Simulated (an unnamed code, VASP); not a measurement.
# Cross-check of AgCl between VASP and the unnamed code

Wanted: the spread between two codes on one cell, functional and k mesh. The cell is taken from a series of runs on this material, whose earlier steps may have relaxed, scaled, displaced or heated it; both programs get it as it stands.

Main program and level: unnamed code; plane waves, with VASP 6.6.1 beside it; HSE06.

## Step 1: The starting structure

Symmetry: Fm-3m, No. 225, cubic system. The conventional cell has a = 5.613 Å, b = 5.613 Å, c = 5.613 Å, α = 90.00°, β = 90.00°, γ = 90.00°. Nearest to Ag lie 6 Cl at 2.81 Å. Cl has 6 Ag at 2.81 Å nearest. Farther neighbours and most contacts between anions are not listed.

Coordinates:

```xyz
2
Lattice="0.0000 2.8065 2.8065 2.8065 0.0000 2.8065 2.8065 2.8065 0.0000" Properties=species:S:1:pos:R:3 pbc="T T T"
Ag    0.0000    0.0000    0.0000
Cl    2.8065    2.8065    2.8065
```

## Step 2: VASP: single point, HSE06

A single point takes one fixed geometry, so differences don't come from the geometry; what else differs is listed under the comparison.

Lines of VASP's logs that name or quote its potential files are left out.

The run reads the wave functions of an earlier VASP run, which isn't shown here.

INCAR reads:

```
SYSTEM = AgCl
PREC = Accurate
ENCUT = 400
EDIFF = 1E-06
NELM = 100
ISMEAR = 0
SIGMA = 0.01
LREAL = .FALSE.
ALGO = Normal
LHFCALC = .TRUE.
AEXX = 0.25
GGA = PE
HFSCREEN = 0.208
LASPH = .TRUE.
NBANDS = 15
PRECFOCK = Fast
LORBIT = 11
LWAVE = .FALSE.
LCHARG = .FALSE.
KPAR = 8
ISIF = 2
```

POSCAR reads:

```
AgCl
1.0
    0.0000000000      2.8065242998      2.8065242998
    2.8065242998      0.0000000000      2.8065242998
    2.8065242998      2.8065242998      0.0000000000
Ag Cl
1 1
Direct
    0.0000000000      0.0000000000      0.0000000000
    0.5000000000      0.5000000000      0.5000000000
```

KPOINTS reads:

```
Automatic mesh
0
Gamma
4 4 4
0 0 0
```

PAW data sets: Ag and Cl (PBE family, release 64).

Run with:

```console
$ mpirun -np 8 vasp_std
```

Numbers of over 12 decimals in the logs are rounded to 6 here.

Log:

```text
[banner, memory and clock lines left out]
running    8 mpi-ranks, on    1 nodes
 distrk:  each k-point on    1 cores,    8 groups
 distr:  one band on    1 cores,    1 groups

 POSCAR found type information on POSCAR AgCl
 POSCAR found :  2 types and       2 ions
|                                                                             |
|           W    W    AA    RRRRR   N    N  II  N    N   GGGG   !!!           |
|           W    W   A  A   R    R  NN   N  II  NN   N  G    G  !!!           |
|           W    W  A    A  R    R  N N  N  II  N N  N  G       !!!           |
|           W WW W  AAAAAA  RRRRR   N  N N  II  N  N N  G  GGG   !            |
|           WW  WW  A    A  R   R   N   NN  II  N   NN  G    G                |
|           W    W  A    A  R    R  N    N  II  N    N   GGGG   !!!           |
|                                                                             |
|     For optimal performance we recommend to set                             |
|       NCORE = 2 up to number-of-cores-per-socket                            |
|     NCORE specifies how many cores store one orbital (NPAR=cpu/NCORE).      |
|     This setting can greatly improve the performance of VASP for DFT.       |
|     The default, NCORE=1 might be grossly inefficient on modern             |
|     multi-core architectures or massively parallel machines. Do your        |
|     Unfortunately you need to use the default for GW and RPA                |
|     calculations (for HF NCORE is supported but not extensively tested      |
|     yet).                                                                   |
|                                                                             |

 LDA part: xc-table for (Slater+PW92), standard interpolation
 found WAVECAR, reading the header
 POSCAR, INCAR and KPOINTS ok, starting setup
 FFT: planning ... GRIDC
 FFT: planning ... GRID_SOFT
 FFT: planning ... GRID
 reading WAVECAR
 the WAVECAR file was read successfully
 initial charge from wavefunction
 entering main loop
       N       E                     dE             d eps       ncg     rms          rms(c)
DAV:   1    -0.664001822643E+01   -0.66400E+01   -0.39219E-01   240   0.699E+00    0.111E+00
DAV:   2    -0.663700352012E+01    0.30147E-02   -0.54716E-02   247   0.287E+00    0.822E-01
DAV:   3    -0.663618848336E+01    0.81504E-03   -0.73236E-03   268   0.993E-01    0.533E-01
DAV:   4    -0.663623624822E+01   -0.47765E-04   -0.47407E-04   261   0.193E-01    0.317E-01
DAV:   5    -0.663622930170E+01    0.69465E-05   -0.32768E-05   282   0.590E-02    0.186E-01
DAV:   6    -0.663622977750E+01   -0.47580E-06   -0.10359E-05   289   0.257E-02    0.113E-01
DAV:   7    -0.663622997913E+01   -0.20163E-06   -0.14457E-06   260   0.113E-02
   1 F= -.66362300E+01 E0= -.66362300E+01  d E =-.489740E-20
```

From OUTCAR (step 2):

```text
ion  position               nearest neighbor table
   1  0.000  0.000  0.000-   2 2.81   2 2.81   2 2.81   2 2.81   2 2.81   2 2.81
   2  0.500  0.500  0.500-   1 2.81   1 2.81   1 2.81   1 2.81   1 2.81   1 2.81

  LATTYP: Found a face centered cubic cell.
 ALAT       =     5.6130485996

 Subroutine GETGRP returns: Found 48 space group operations
 (whereof 48 operations were pure point group operations)

The static configuration has the point symmetry O_h .

 Found      8 irreducible k-points:

   k-points           NKPTS =      8   k-points in BZ     NKDIM =     64   number of bands    NBANDS=     15

   dimension x,y,z NGX =    28 NGY =   28 NGZ =   28
   dimension x,y,z NGXF=    56 NGYF=   56 NGZF=   56

   ENCUT  =  400.0 eV  29.40 Ry    5.42 a.u.   6.47  6.47  6.47*2*pi/ulx,y,z

   NELECT =      18.0000    total number of electrons

 k-points in reciprocal lattice and weights: Automatic mesh
   0.00000000  0.00000000  0.00000000       0.016
   0.25000000  0.00000000  0.00000000       0.125
   0.50000000  0.00000000  0.00000000       0.062
   0.25000000  0.25000000  0.00000000       0.094
   0.50000000  0.25000000  0.00000000       0.375
  -0.25000000  0.25000000  0.00000000       0.188
   0.50000000  0.50000000  0.00000000       0.047
  -0.25000000  0.50000000  0.25000000       0.094

  exchange ACFDT corr.  =         0.00000000  see jH, gK, PRB 81, 115126

 average (electrostatic) potential at core
       1 -67.1602       2 -87.8509

 E-fermi :   2.4052

 k-point     1 :       0.0000    0.0000    0.0000
  band No.  band energies     occupation
    ...
      5      -0.3640      2.00000
      6      -0.3640      2.00000
      7       0.2662      2.00000
      8       0.2662      2.00000
      9       0.2662      2.00000
     10       4.7536      0.00000
     11      14.7950      0.00000
     12      14.7950      0.00000
     13      14.7950      0.00000
     14      16.1983      0.00000
    ...

 k-point     2 :       0.2500    0.0000    0.0000
  band No.  band energies     occupation
    ...
      5      -0.2041      2.00000
      6      -0.2041      2.00000
      7       0.1993      2.00000
      8       1.5652      2.00000
      9       1.5652      2.00000
     10       6.7499      0.00000
     11      11.7645      0.00000
     12      13.2056      0.00000
     13      13.2056      0.00000
     14      16.3239      0.00000
    ...

 k-point     3 :       0.5000    0.0000    0.0000
  band No.  band energies     occupation
    ...
      5      -0.0355      2.00000
      6      -0.0355      2.00000
      7       0.3820      2.00000
      8       2.3424      2.00000
      9       2.3424      2.00000
     10       8.0748      0.00000
     11      10.6001      0.00000
     12      11.6877      0.00000
     13      11.6877      0.00000
     14      17.4353      0.00000
    ...

  Total       -0.1372727     -0.1372727     -0.1372727     -0.0000000      0.0000000      0.0000000
  in kB       -4.9746028     -4.9746028     -4.9746028     -0.0000000      0.0000000      0.0000000
  external PRESSURE =      -4.9746028 kB  Pullay stress =       0.0000000 kB

  energy-cutoff  :      400.00
  volume of cell :       44.21
      direct lattice vectors                 reciprocal lattice vectors
     0.000000000  2.806524300  2.806524300    -0.178156305  0.178156305  0.178156305
     2.806524300  0.000000000  2.806524300     0.178156305 -0.178156305  0.178156305
     2.806524300  2.806524300  0.000000000     0.178156305  0.178156305 -0.178156305

 POSITION                                       TOTAL-FORCE (eV/Angst)
 -----------------------------------------------------------------------------------
      0.00000      0.00000      0.00000        -0.000000     -0.000000     -0.000000
      2.80652      2.80652      2.80652         0.000000      0.000000      0.000000
 -----------------------------------------------------------------------------------
    total drift:                                0.000001      0.000002      0.000002

  FREE ENERGIE OF THE ION-ELECTRON SYSTEM (eV)
  ---------------------------------------------------
  free  energy   TOTEN  =        -6.6362299791 eV

  energy  without entropy=       -6.6362299791  energy(sigma->0) =       -6.63622998

 total charge
# of ion       s       p       d       tot
------------------------------------------
    1        0.166   0.119   9.439   9.725
    2        1.592   3.510   0.000   5.102
--------------------------------------------------
tot          1.758   3.630   9.439  14.827

[... 3 further parts left out ...]
```

The k-mesh is coarse for exact exchange; levels may shift by about 0.1 eV on a finer one.

## Step 3: unnamed code: single point, HSE06

The unnamed code runs on its default PAW (the set named soft_2) files.

The same cell, functional and mesh now go to the unnamed code, which takes its cutoff from its data sets.

input.yaml reads:

```yaml
crystal:
  lattice:
    - [0.0, 2.8065242998, 2.8065242998]
    - [2.8065242998, 0.0, 2.8065242998]
    - [2.8065242998, 2.8065242998, 0.0]
  atoms:
    - { symbol: Ag, position: [0.0, 0.0, 0.0] }
    - { symbol: Cl, position: [0.5, 0.5, 0.5] }
kpoints:
  mp_grid: { grid: [4, 4, 4] }
  band_path:
    path:
      - [0.0, 0.0, 0.0]
      - [0.5, 0.0, 0.5]
      - [0.625, 0.25, 0.625]
      - [0.375, 0.375, 0.75]
      - [0.5, 0.5, 0.5]
      - [0.5, 0.25, 0.75]
      - [0.0375, 0.0375, 0.075]
    npoints: 1
hamiltonian:
  xc: hse06
scf:
  occupations: { method: fixed }
  n_extra_bands: 4
output:
  eigenvalues: true
```

Run with:

```console
$ dft run input.yaml --threads 3 --pin off --max-ram 92160MiB --backend cuda --devices 1 --max-vram 13GiB --events-out ev --progress --plain --runs-dir out
```

Log:

```text
scf.n_extra_bands = 4 over 13 filled bands (N_el = 26.0): the run solves 17 bands
GPUs: using 1 of 1 available (devices: 1).
Engine: dft, x86_64-unknown-linux-gnu
Pseudopotentials: kind: paw
Pseudopotential: Ag, paw, valence charge 19, recommended cutoff 420 eV (normal), Ag.paw
Pseudopotential: Cl, paw, valence charge 7, recommended cutoff 420 eV (normal), Cl.paw
Functional definition: HSE06
  parameter a = 0.25
  parameter omega = 0.11/bohr
  exchange = pbe_x - a*pbe_x_sr(omega) + a*exact_x_sr(omega)
  correlation = pbe_c
davidson cushion auto → on  (no smearing: the cushion is to keep the highest requested band from converging to the state above it; pin scf.eigensolver.cushion to override)
device memory: the entry about to start is reckoned to put 0.8 GiB on a device that reports 40.4 GiB free (of which the cap on the GPU budget leaves the run 13.0 GiB)
GPU FFT provider: cuFFT
GPU libraries: cuBLAS 13.8.2, cuFFT 12.4.0, cuSOLVER 12.3.4
Crystal: 2 atoms, lattice volume = 44.212 Å³
Basis set: ecut = 420 eV, 869 PW (Γ)
Bands: 17, of which v1, the nominal top of the filled ones, is band 13 counted from 1 (12 counted from 0)
Symmetry: 48 space group operations
Space group: Fm-3m (ITA 225), of the structure as read, at distance tolerance 3.5e-5 Å
k-points: 8 of 64
Non-local potential: Ag, projectors of the file, l = 0: 3, l = 1: 2, l = 2: 2, l = 3: 1
Non-local potential: Cl, projectors of the file, l = 0: 2, l = 1: 2, l = 2: 2
PAW form: soft (Blöchl's): semilocal exchange-correlation on the pseudo side does not see the compensation charge
PAW frozen core: Ag, regenerated for the run's functional, and the local potential with it (the file was generated under x = pbe(κ = 0.804, μ = 0.219515), c = pbe(β = 0.066725))
PAW frozen core: Cl, regenerated for the run's functional, and the local potential with it (the file was generated under x = pbe(κ = 0.804, μ = 0.219515), c = pbe(β = 0.066725))
PAW one-centre angular grid: Ag, 590 points (default); XC on 96 Gauss nodes
PAW one-centre angular grid: Cl, 110 points (default); XC on 64 Gauss nodes
Initial density: superposition of atomic densities (neutral atoms: chi_scale 0, normalization atom), corrected by the library's trained network
Initial wavefunctions: pseudopotential atomic-orbital guess
GPU buffer pool allocated for 19683 grid points (all kernels)
GPU transforms: local potential and band sums: pruned to the plane-wave sphere, on 25×27×27
Functional: x = pbe(κ = 0.804, μ = 0.219515), c = pbe(β = 0.066725), warm-up for x = pbe(κ = 0.804, μ = 0.219515) + 0.25 (exact − pbe) at short range (hse, ω = 0.207870 Å⁻¹), c = pbe(β = 0.066725); HSE06 as pw.x's `hse` composes it (authors' and Libxc's form: `xc: wpbeh`)
SCF iter   1: F=—  HF=-8670.886617 eV  |F-HF|=—  |Δ(HF+E_count)|=         —  Δρ=1.43e-3  dr2=6.53e-4  ethr=1.77e-3  ⟨swp⟩=7.8  Hψ=603  notcnv=0
preconditioner: auto → none  [insulator: Δε(μ)=0.905 eV  Ē_g=10.770 eV  n_scr=14 (ndim 8)  ℏωp=23.7 eV  f_vac=0.039]
SCF iter   2: F=—  HF=-8670.886674 eV  |F-HF|=—  |Δ(HF+E_count)|=   5.63e-5  Δρ=6.04e-4  dr2=1.67e-4  ethr=2.51e-6  ⟨swp⟩=4.1  Hψ=458  notcnv=0
iter 3 solved again at ethr=1.60e-8 eV; its pass at ethr=6.43e-7 eV (dr2=4.16e-6 eV) is discarded
SCF iter   3: F=-8670.886646 eV  HF=-8670.886634 eV  |F-HF|=1.24e-5  |Δ(HF+E_count)|=   3.96e-5  Δρ=1.50e-4  dr2=4.18e-6  ethr=1.60e-8  ⟨swp⟩=2.6  Hψ=680  notcnv=0
SCF 1 stopped early in 3 iterations: F = -8670.886646 eV  dr2 = 4.18e-6
  greatest PAW one-centre occupation: 1.000 electrons in one spin orbital (limit 2), on the Ag atom at site 0 (counted from 0), in its partial waves of l = 0
device memory: the entry about to start is reckoned to put 1.5 GiB on a device that reports 40.4 GiB free (of which the cap on the GPU budget leaves the run 13.0 GiB)
GPU FFT provider: cuFFT
GPU libraries: cuBLAS 13.8.2, cuFFT 12.4.0, cuSOLVER 12.3.4
Initial density: handed on by an earlier stage of this run
Initial wavefunctions: those handed on with the density
GPU buffer pool allocated for 19683 grid points (all kernels)
GPU transforms: local potential and band sums: pruned to the plane-wave sphere, on 25×27×27
Functional: x = pbe(κ = 0.804, μ = 0.219515) + 0.25 (exact − pbe) at short range (hse, ω = 0.207870 Å⁻¹), c = pbe(β = 0.066725); HSE06 as pw.x's `hse` composes it (authors' and Libxc's form: `xc: wpbeh`)
Exchange kernel: α = 0.2500, screened, ω = 0.2079 Å⁻¹, Wigner–Seitz truncation, v(0) = 1025.7714 eV·Å³, q-mesh 4×4×4, nearest image of the exchange supercell L = 15.88 Å, pair-density grid 15×15×15, without the augmentation charges, whose exchange is taken in its separable form by FFT convolution over the k-point mesh (sized by the pseudopotential files, 24×24×24 at the most), smooth part of the exact exchange by density-matrix convolution in up to 1.05 GiB of GPU memory as planned if the GPU has room (build and FFT work areas not counted)
Frozen-core exchange: fock
SCF iter   1: F=—  HF=-8675.060892 eV  |F-HF|=—  |Δ(HF+E_count)|=         —  Δρ=9.29e-3  dr2=3.97e-2  ethr=1.61e-7  ⟨swp⟩=7.0  Hψ=717  notcnv=0
preconditioner: auto → none  [insulator: Δε(μ)=2.450 eV  Ē_g=12.841 eV  n_scr=14 (ndim 8)  ℏωp=23.7 eV  f_vac=0.039]
SCF iter   2: F=—  HF=-8675.050580 eV  |F-HF|=—  |Δ(HF+E_count)|=   1.03e-2  Δρ=3.74e-3  dr2=4.22e-3  ethr=1.61e-7  ⟨swp⟩=5.0  Hψ=606  notcnv=0
SCF iter   3: F=—  HF=-8675.057455 eV  |F-HF|=—  |Δ(HF+E_count)|=   6.88e-3  Δρ=2.06e-3  dr2=1.43e-3  ethr=1.61e-7  ⟨swp⟩=4.1  Hψ=537  notcnv=0
SCF iter   4: F=—  HF=-8675.057166 eV  |F-HF|=—  |Δ(HF+E_count)|=   2.89e-4  Δρ=8.14e-4  dr2=1.75e-4  ethr=1.61e-7  ⟨swp⟩=3.8  Hψ=453  notcnv=0
SCF iter   5: F=—  HF=-8675.057376 eV  |F-HF|=—  |Δ(HF+E_count)|=   2.10e-4  Δρ=3.44e-4  dr2=4.84e-5  ethr=1.61e-7  ⟨swp⟩=3.2  Hψ=411  notcnv=0
SCF iter   6: F=-8675.057362 eV  HF=-8675.057362 eV  |F-HF|=5.26e-8  |Δ(HF+E_count)|=   1.43e-5  Δρ=2.88e-5  dr2=1.68e-6  ethr=1.61e-7  ⟨swp⟩=3.0  Hψ=356  notcnv=0
SCF 2 stopped early in 6 iterations: F = -8675.057362 eV  dr2 = 1.68e-6
  greatest PAW one-centre occupation: 1.001 electrons in one spin orbital (limit 2), on the Ag atom at site 0 (counted from 0), in its partial waves of l = 1
hybrid outer 1: dexx = +8.923e-3 eV, tail = 1.72e-5 eV
GPU FFT provider: cuFFT
GPU libraries: cuBLAS 13.8.2, cuFFT 12.4.0, cuSOLVER 12.3.4
GPU buffer pool allocated for 19683 grid points (all kernels)
GPU transforms: local potential and band sums: pruned to the plane-wave sphere, on 25×27×27
Exchange kernel: α = 0.2500, screened, ω = 0.2079 Å⁻¹, Wigner–Seitz truncation, v(0) = 1025.7714 eV·Å³, q-mesh 4×4×4, nearest image of the exchange supercell L = 15.88 Å, pair-density grid 15×15×15, without the augmentation charges, whose exchange is taken in its separable form by FFT convolution over the k-point mesh (sized by the pseudopotential files, 24×24×24 at the most), smooth part of the exact exchange by density-matrix convolution in up to 1.05 GiB of GPU memory as planned if the GPU has room (build and FFT work areas not counted)
Frozen-core exchange: fock
SCF iter   1: F=—  HF=-8675.057398 eV  |F-HF|=—  |Δ(HF+E_count)|=         —  Δρ=4.83e-5  dr2=2.67e-7  ethr=3.31e-7  ⟨swp⟩=3.0  Hψ=356  notcnv=0
preconditioner: auto → none  [insulator: Δε(μ)=2.433 eV  Ē_g=12.758 eV  n_scr=14 (ndim 8)  ℏωp=23.7 eV  f_vac=0.045]
SCF iter   2: F=-8675.057398 eV  HF=-8675.057398 eV  |F-HF|=3.60e-9  |Δ(HF+E_count)|=   3.01e-8  Δρ=1.77e-5  dr2=5.56e-8  ethr=9.93e-10  ⟨swp⟩=3.0  Hψ=382  notcnv=0
SCF 3 converged in 2 iterations: F = -8675.057398 eV  dr2 = 5.56e-8
hybrid outer 2: dexx = +1.955e-7 eV, tail = 1.44e-7 eV, Δε = 1.57e-3 eV (about 1.50e-4 eV left of the loop's levels)
device memory: the entry about to start is reckoned to put 0.3 GiB on a device that reports 40.4 GiB free (of which the cap on the GPU budget leaves the run 13.0 GiB)
NSCF: frozen V_eff on 7 k-points
hybrid SCF converged: 2 outer / 8 inner (+3 warm-up), last move |dexx| = 1.95e-7 eV, tail = 1.44e-7 eV
Stability not checked: this state was not tested for a lower state beside it, because the functional holds exact exchange (a hybrid, or Hartree-Fock), whose exchange loop this test does not read (fock_operator; see scf.lower_state_search)
Free energy (F): -8675.057398 eV
Frozen-core exchange: fock
Harris-Foulkes:  -8675.057398 eV  (|F-HF|=3.60e-9)
Internal energy: -8675.057398 eV  (E = F + TS)
E sigma→0 (E₀):  -8675.057398 eV
Fermi energy:    6.472094 eV
--- Per-component energies (eV) ---
  E_band       = -428.683530
  E_kinetic    = 690.232890
  E_local      = -3272.595976  (includes V_loc(G=0)·N_el)
  E_nonlocal   = 114.107596
  E_hartree    = 1436.987983
  E_xc         = -231.698946
  E_vxc        = -280.677013  (∫ρ·V_xc dr)
  E_exx        = -95.612672  (= α·E_x^exact, valence–valence)
  E_paw        = -4532.776138  (= ΣΔE_a)
  E_vpaw       = -362.493946  (= ΣTr[D̂ρ^β])
  E_aug_tail   = 0.000406  (compensation charges beyond the density's cutoff)
  E_ewald      = -2783.012545
  E_core_change = -0.689996  (= ΣΔE_core)
  E_smearing   = -0.000000  (= −TS)
  E_closure    = -0.000000  (closes the sum)
  Σ components = -8675.057398   (vs F -8675.057398, Δ=0.00e0)
--- Band table (eV; the first three rows and the last of 8) ---
  k-point 0: bands = [... 9 lower, 3.7492, 4.4087, 4.4087, 4.4087, 8.9050, 18.8373, 18.8373, 18.8373]
  k-point 1: bands = [... 9 lower, 3.9091, 4.3211, 5.6962, 5.6962, 10.8996, 15.8863, 17.2993, 17.2993]
  k-point 2: bands = [... 9 lower, 4.0771, 4.5006, 6.4721, 6.4721, 12.2174, 14.7500, 15.7944, 15.7944]
  k-point 7: bands = [... 9 lower, 4.1890, 4.2822, 4.2822, 5.2837, 12.3115, 15.8924, 15.8924, 16.1400]
```

It took 8.5 s on 1 × NVIDIA H100 80GB HBM3 (shared by up to 6 runs) with 3 threads of AMD EPYC 7R13 (Zen 3), shared host; peak memory 1 GiB.

The column dr2 measures how far the density is from self-consistency, as an energy; F and HF (Harris–Foulkes) agree once it is small.

## Step 4: Side by side

Known differences besides the potentials themselves: exact exchange at q = 0 is treated differently, which shows on coarse meshes; VASP keeps PBE cores, the unnamed code makes them for the functional; fixed occupations in the unnamed code, narrow Gaussian smearing in VASP; the data sets hold 26 valence electrons in the unnamed code (on its default PAW (the set named soft_2) files) and 18 in VASP; the cutoff is 420 eV in the unnamed code and 400 eV in VASP; VASP takes a coarser grid for exact exchange (PRECFOCK = Fast). Total energies have different zeros and are not compared.

Both answers:

```
              quantity  unnamed  VASP  difference
gap on the k mesh (eV)   2.433  2.411      +0.022
```

A gap on the mesh is an upper bound, since the band edges may lie between its points.

## Step 5: What came out

| Property | Result |
| --- | --- |
| difference in gap on the k mesh (single point, HSE06) | 0.022 eV |

In words: The difference in gap on the k mesh is 0.022 eV (single point, HSE06), within the 0.08 eV picked in this series as the mark of a large difference. The data sets hold unlike numbers of valence electrons (26 in the unnamed code and 18 in VASP), so part of the differences may come from the potentials. How closely two codes agree says nothing of how well the functional describes the real material.

[Lines on the potential files, build, host, timing and source positions are cut from VASP's logs without a mark.]

[Logs are printed without paths, hosts, clocks, repeated set-up lines and the standing remarks that a program may print on its own settings, such as how far it seeks lower states.]

[Hosts, paths, dates, database ids (printed as entryN), source tags and the programs' standing remarks are cut or masked in the printed files.]

[VASP runs that did not converge can be left out without a line of their own.]
